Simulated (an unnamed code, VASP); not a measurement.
**Cross-check of Sn2SeS between VASP and the unnamed code**

Aim: how closely do two programs agree when they are given the same cell, functional and k mesh? Of the first pair: The structure shown is the start of the unnamed-code relaxation below; VASP solves that cell, so the two are compared at the walk's first step.

Calculated with the unnamed code; plane waves, with VASP 6.6.1 beside it; PBE.

## Step 1: Set-up

The cell holds 4 atoms: 2 Sn, 1 Se and 1 S. Cell: a = 4.454 Å, b = 4.097 Å, c = 29.813 Å, α = 90.0°, β = 90.0°, γ = 90.0°. As first built, before any earlier steps moved the atoms or strained the cell (in the runner's words): the S of the upper face replaced by Se in a single layer of SnS. Vacuum lies along c. The height across the vacuum is the one that the program set for its solve, not the one typed.

## Step 2: unnamed code: relaxation, PBE

The unnamed code runs on its default PAW (the set named soft_2) files.

The two programs are compared at the cell with which this relaxation starts, whose forces are those of its first step.

Input file input.yaml:

```yaml
crystal:
  lattice:
    - [4.45389549, 0.0, 0.0]
    - [0.0, 4.09729611, 0.0]
    - [0.0, 0.0, 18.92544]
  atoms:
    - { symbol: Sn, position: [0.0, 0.0, 0.57942667] }
    - { symbol: Sn, position: [0.5, 0.5, 0.42057333] }
    - { symbol: Se, position: [0.5991, 0.5, 0.56130328] }
    - { symbol: S, position: [0.0991, 0.0, 0.43869672] }
  periodic: [true, true, false]
kpoints:
  mp_grid: { grid: [6, 7, 1] }
scf:
  occupations: { method: fermi_dirac, width: 0.05 }
hamiltonian:
  xc: pbe
  pseudopotentials: { kind: paw }
output:
  forces: true
  stress: true
relax:
  f_tol: 0.02
  max_steps: 50
  cell: {}
```

Command:

```bash
$ dft run input.yaml --threads 4 --pin off --max-ram 8192MiB --backend cpu --events-out ev --progress --plain --runs-dir out
```

Numbers of over 12 decimals in the logs are rounded to 6 here.

The program printed:

```text
Warning: crystal.periodic: the lattice vector that does not repeat stood 0.000° off the slab's normal, 18.925 Å along it as the deck builds it. The run solves the slab on a vector along the normal, 29.813 Å long, with every atom where it was (on the deck's vector they left 15.92 Å outside them, and the widest stretch free of ions among them is 2.32 Å). A fractional position that the run reports is one of the run's ce [...]
crystal.periodic: the lattice vector that does not repeat stood 0.000° off the slab's normal, 18.925 Å along it as the deck builds it. The run solves the slab on a vector along the normal, 29.813 Å long, with every atom where it was (on the deck's vector they left 15.92 Å outside them, and the widest stretch free of ions among them is 2.32 Å). A fractional position that the run reports is one of the run's cell, which [...]
Engine: dft, x86_64-unknown-linux-gnu
Pseudopotentials: kind: paw
Pseudopotential: Sn, paw, valence charge 14, recommended cutoff 420 eV (normal), Sn.paw
Pseudopotential: Se, paw, valence charge 16, recommended cutoff 420 eV (normal), Se.paw
Pseudopotential: S, paw, valence charge 6, recommended cutoff 420 eV (normal), S.paw
Functional definition: PBE
  parameter kappa = 0.804
  parameter beta = 0.066725
  exchange = pbe_x(kappa = kappa, mu = beta*pi^2/3)
  correlation = pbe_c(beta = beta)
Crystal: 4 atoms, lattice volume = 544.051 Å³
Basis set: ecut = 420 eV, 10665 PW (Γ), exchange–correlation on 60×60×400 points (8 copies of the dense FFT grid, shifted against one another)
Bands: 30, of which v1, the nominal top of the filled ones, is band 25 counted from 1 (24 counted from 0)
Symmetry: 2 space group operations
Space group: Pm (ITA 6), of the structure as read, at distance tolerance 8.2e-5 Å
k-points: 16 of 42 (time reversal used)
Non-local potential: Sn, projectors of the file, l = 0: 2, l = 1: 2, l = 2: 2, l = 3: 2
Non-local potential: Se, projectors of the file, l = 0: 2, l = 1: 2, l = 2: 3, l = 3: 1
Non-local potential: S, projectors of the file, l = 0: 2, l = 1: 2, l = 2: 2
PAW form: soft (Blöchl's): semilocal exchange-correlation on the pseudo side does not see the compensation charge
PAW one-centre angular grid: Sn, 590 points (default); XC on 64 Gauss nodes
PAW one-centre angular grid: Se, 590 points (default); XC on 64 Gauss nodes
PAW one-centre angular grid: S, 110 points (default); XC on 64 Gauss nodes
Initial density: superposition of atomic densities (neutral atoms: chi_scale 0, normalization atom), corrected by the library's trained network
Initial wavefunctions: pseudopotential atomic-orbital guess
Functional: x = pbe(κ = 0.804, μ = 0.219515), c = pbe(β = 0.066725)
[...]
SCF iter   5: F=—  HF=-18421.151675 eV  |F-HF|=—  |Δ(HF+E_count)|=   2.23e-5  Δρ=9.57e-6  dr2=8.06e-7  ethr=6.60e-8  ⟨swp⟩=2.4  Hψ=587  notcnv=0
SCF iter   6: F=—  HF=-18421.151663 eV  |F-HF|=—  |Δ(HF+E_count)|=   1.24e-5  Δρ=3.21e-6  dr2=8.27e-8  ethr=1.61e-9  ⟨swp⟩=3.1  Hψ=901  notcnv=0
SCF iter   7: F=-18421.151663 eV  HF=-18421.151663 eV  |F-HF|=2.87e-9  |Δ(HF+E_count)|=   1.60e-8  Δρ=7.39e-7  dr2=3.15e-9  ethr=6.32e-11  ⟨swp⟩=6.7  Hψ=2008  notcnv=0
SCF 6 converged in 7 iterations: F = -18421.151663 eV  dr2 = 3.15e-9
relax step   6: F+E_penalty+E_count = -18421.15166256 eV  Δ(F+E_penalty+E_count) = -8.436e-4 eV  max|allowed force component| = 1.749e-2 eV/Å  Δτ_max = 0.0167 Å  P = +0.010 N/m  Ω = 551.066 Å³  energy of the carried Pulay correction = -2.224e-4 eV  fix = [c, alpha, beta]  reactions: c -0.000 N/m; beta +0.000 N/m/rad  (7 SCF iters, dr2 threshold 3.16e-8 eV, accepted)
[...]
relax step   7: F+E_penalty+E_count = -18421.15200221 eV  Δ(F+E_penalty+E_count) = -3.397e-4 eV  max|allowed force component| = 1.344e-2 eV/Å  Δτ_max = 0.0055 Å  P = -0.022 N/m  Ω = 550.958 Å³  energy of the carried Pulay correction = -2.190e-4 eV  fix = [c, alpha, beta]  reactions: c +0.000 N/m; beta +0.000 N/m/rad  (7 SCF iters, dr2 threshold 7.42e-9 eV, accepted)
[...]
relax step   8: F+E_penalty+E_count = -18421.15230934 eV  Δ(F+E_penalty+E_count) = -3.071e-4 eV  max|allowed force component| = 9.251e-3 eV/Å  Δτ_max = 0.0081 Å  P = -0.035 N/m  Ω = 550.227 Å³  energy of the carried Pulay correction = -1.960e-4 eV  fix = [c, alpha, beta]  reactions: c +0.000 N/m; beta +0.000 N/m/rad  (7 SCF iters, dr2 threshold 4.77e-9 eV, accepted)
[...]
relax step   9: F+E_penalty+E_count = -18421.15251287 eV  Δ(F+E_penalty+E_count) = -2.035e-4 eV  max|allowed force component| = 9.187e-3 eV/Å  Δτ_max = 0.0000 Å  P = -0.036 N/m  Ω = 550.227 Å³  fix = [c, alpha, beta]  reactions: c +0.000 N/m; beta +0.000 N/m/rad  stress off target by 3.75e-2 N/m on what of the cell is left free  SCF on the basis re-selected at this cell (its energy is not comparable with the rows above)  (8 SCF iters)
basis re-selected at this cell: Δ(F+E_penalty+E_count) = -2.035e-4 eV, ΔP = -0.000 N/m vs the last step (what re-selecting the basis moved, of the pressure what is left beyond the Pulay correction that the steps carried, after the strain that the cell walked since its last selection, with what the two solves' SCF thresholds leave and, on support functions, any second-order correction that the steps lacked; it is no m [...]
SCF converged after 8 iterations
Free energy (F): -18421.152513 eV
Harris-Foulkes:  -18421.152513 eV  (|F-HF|=2.51e-10)
Internal energy: -18421.152513 eV  (E = F + TS)
E sigma→0 (E₀):  -18421.152513 eV
Entropy (-TS):   -0.000000 eV (-0.000 meV/atom)
Fermi energy:    -3.962986 eV
--- Per-component energies (eV) ---
  E_band       = -1219.641855
  E_kinetic    = 593.816106
  E_local      = -76346.070659  (includes V_loc(G=0)·N_el)
  E_nonlocal   = -632.888615
  E_hartree    = 38014.382079
  E_xc         = -966.637278
  E_vxc        = -376.964213  (∫ρ·V_xc dr)
  E_paw        = -10777.925332  (= ΣΔE_a)
  E_vpaw       = -486.298189  (= ΣTr[D̂ρ^β])
  E_aug_tail   = -0.000588  (compensation charges beyond the density's cutoff)
  E_ewald      = 31694.171774
  E_smearing   = -0.000000  (= −TS)
  E_closure    = -0.000000  (closes the sum)
  Σ components = -18421.152513   (vs F -18421.152513, Δ=0.00e0)
--- Forces (eV/Å), atoms counted from 1 ---
  atom   1  Sn     0.00521488     0.00000000     0.00611103
  atom   2  Sn    -0.00191774     0.00000000    -0.00918607
  atom   3  Se    -0.00124195    -0.00000000     0.00171140
  atom   4  S     -0.00205512    -0.00000000     0.00136536
  max |Σ_I F_I| component: 1.72e-6 eV/Å
--- 2D stress c σ (N/m, compression-positive) ---
       -0.037501      -0.000000      -0.000000
       -0.000000      -0.034367      -0.000000
       -0.000000      -0.000000      -0.000000
  P = ½ c Tr σ = -0.0359 N/m
--- Relaxed structure (8 steps of the walk, 8 accepted, 1 SCFs on fresh bases) ---
  F+E_penalty+E_count = -18421.15251287 eV   max|allowed force component| = 9.187e-3 eV/Å   (the final SCF, on the basis selected at the relaxed cell)
  cell:  # Å, volume = 550.2269 Å³
    - [4.413349, 0.0, 0]
    - [0.0, 4.181881, 0.0]
    - [0, 0.0, 29.812739]
  atoms:
    - { symbol: Sn, position: [0.029911, 0.0, 0.363352] }
    - { symbol: Sn, position: [0.493080, 0.500000, 0.269510] }
    - { symbol: Se, position: [0.584101, 0.500000, 0.359898] }
    - { symbol: S, position: [0.091108, 0.0, 0.276861] }
```

The job ended after 38 s (4 threads of Intel Xeon Platinum 8488C (Sapphire Rapids), shared host; peak memory 0.96 GiB).

## Step 3: VASP: single point, PBE, start cell, pair 1

The same cell, functional, mesh and smearing now go to VASP, with its own data sets.

Lines of VASP's logs that name or quote its potential files are left out.

Input file INCAR:

```
SYSTEM = Sn2SeS
PREC = Accurate
ENCUT = 400
EDIFF = 1E-06
NELM = 120
ISMEAR = -1
SIGMA = 0.05
LREAL = .FALSE.
ALGO = Normal
GGA = PE
NBANDS = 26
LORBIT = 11
LWAVE = .FALSE.
LCHARG = .FALSE.
ISIF = 2
LDIPOL = .TRUE.
IDIPOL = 3
DIPOL = 0.5 0.5 0.317
LVHAR = .TRUE.
LASPH = .TRUE.
GGA_COMPAT = .FALSE.
EFERMI = MIDGAP
NELMDL = -8
KPAR = 2
```

Input file POSCAR:

```
Sn2SeS
1.0
    4.4538950000      0.0000000000      0.0000000000
    0.0000000000      4.0972960000      0.0000000000
    0.0000000000      0.0000000000     29.8127390000
Sn Se S
2 1 1
Direct
    0.0000000000      0.0000000000      0.3678261498
    0.5000001123      0.5000000000      0.2669843586
    0.5991001135      0.5000000000      0.3563212357
    0.0991000012      0.0000000000      0.2784892727
```

Input file KPOINTS:

```
Automatic mesh
0
Gamma
6 7 1
0 0 0
```

PAW data sets: Sn_d, Se and S (PBE family, release 64).

Command:

```bash
$ mpirun -np 2 vasp_std
```

The program printed:

```text
[banner, memory and clock lines left out]
running    2 mpi-ranks, on    1 nodes
 distrk:  each k-point on    1 cores,    2 groups
 distr:  one band on    1 cores,    1 groups

 POSCAR found type information on POSCAR SnSeS
 POSCAR found :  3 types and       4 ions
 LDA part: xc-table for (Slater+PW92), standard interpolation
 POSCAR, INCAR and KPOINTS ok, starting setup
 FFT: planning ... GRIDC
 FFT: planning ... GRID_SOFT
 FFT: planning ... GRID
 WAVECAR not read
 entering main loop
       N       E                     dE             d eps       ncg     rms          rms(c)
DAV:   1     0.247633657977E+03    0.24763E+03   -0.15519E+04  1104   0.981E+02
DAV:   2     0.149886011029E+02   -0.23265E+03   -0.22873E+03   992   0.246E+02
DAV:   3    -0.165830275096E+02   -0.31572E+02   -0.31424E+02  1098   0.102E+02
DAV:   4    -0.175154491149E+02   -0.93242E+00   -0.92777E+00   984   0.218E+01
DAV:   5    -0.175442536014E+02   -0.28804E-01   -0.28777E-01  1136   0.383E+00
DAV:   6    -0.175452747997E+02   -0.10212E-02   -0.10212E-02  1130   0.665E-01
DAV:   7    -0.175453031707E+02   -0.28371E-04   -0.28371E-04  1240   0.993E-02
DAV:   8    -0.175453036011E+02   -0.43031E-06   -0.43071E-06  1052   0.137E-02    0.606E+00
DAV:   9    -0.168240039293E+02    0.72130E+00   -0.20163E+00  1142   0.738E+00    0.397E+00
DAV:  10    -0.168204877196E+02    0.35162E-02   -0.52196E-01  1058   0.297E+00    0.188E+00
DAV:  11    -0.168090091561E+02    0.11479E-01   -0.77697E-02  1096   0.167E+00    0.302E-01
DAV:  12    -0.168057906439E+02    0.32185E-02   -0.13175E-02  1138   0.685E-01    0.156E-01
DAV:  13    -0.168044942422E+02    0.12964E-02   -0.26080E-03  1120   0.413E-01    0.811E-02
DAV:  14    -0.168038975394E+02    0.59670E-03   -0.55314E-04  1096   0.145E-01    0.442E-02
[...]
DAV:  19    -0.168044810428E+02   -0.17806E-03   -0.82294E-06   892   0.148E-02    0.352E-03
DAV:  20    -0.168045340862E+02   -0.53043E-04   -0.13167E-06   868   0.474E-03    0.177E-03
DAV:  21    -0.168045967536E+02   -0.62667E-04   -0.44334E-06   790   0.495E-03    0.140E-03
DAV:  22    -0.168046175187E+02   -0.20765E-04   -0.51926E-07   744   0.448E-03    0.522E-04
DAV:  23    -0.168046396247E+02   -0.22106E-04   -0.10203E-06   726   0.254E-03    0.534E-04
DAV:  24    -0.168046462728E+02   -0.66481E-05   -0.14697E-07   762   0.119E-03    0.174E-04
DAV:  25    -0.168046522857E+02   -0.60129E-05   -0.23765E-07   698   0.142E-03    0.201E-04
DAV:  26    -0.168046529003E+02   -0.61460E-06   -0.74003E-09   716   0.647E-04
   1 F= -.16804653E+02 E0= -.16804653E+02  d E =-.602419E-07
```

[end of part 1 of 2]

[Lines on the potential files, build, host, timing and source positions are cut from VASP's logs without a mark.]

[Logs are printed without paths, hosts, clocks, repeated set-up lines and the standing remarks that a program may print on its own settings, such as how far it seeks lower states.]

[Hosts, paths, dates, database ids (printed as entryN), source tags and the programs' standing remarks are cut or masked in the printed files.]

[VASP runs that did not converge can be left out without a line of their own.]
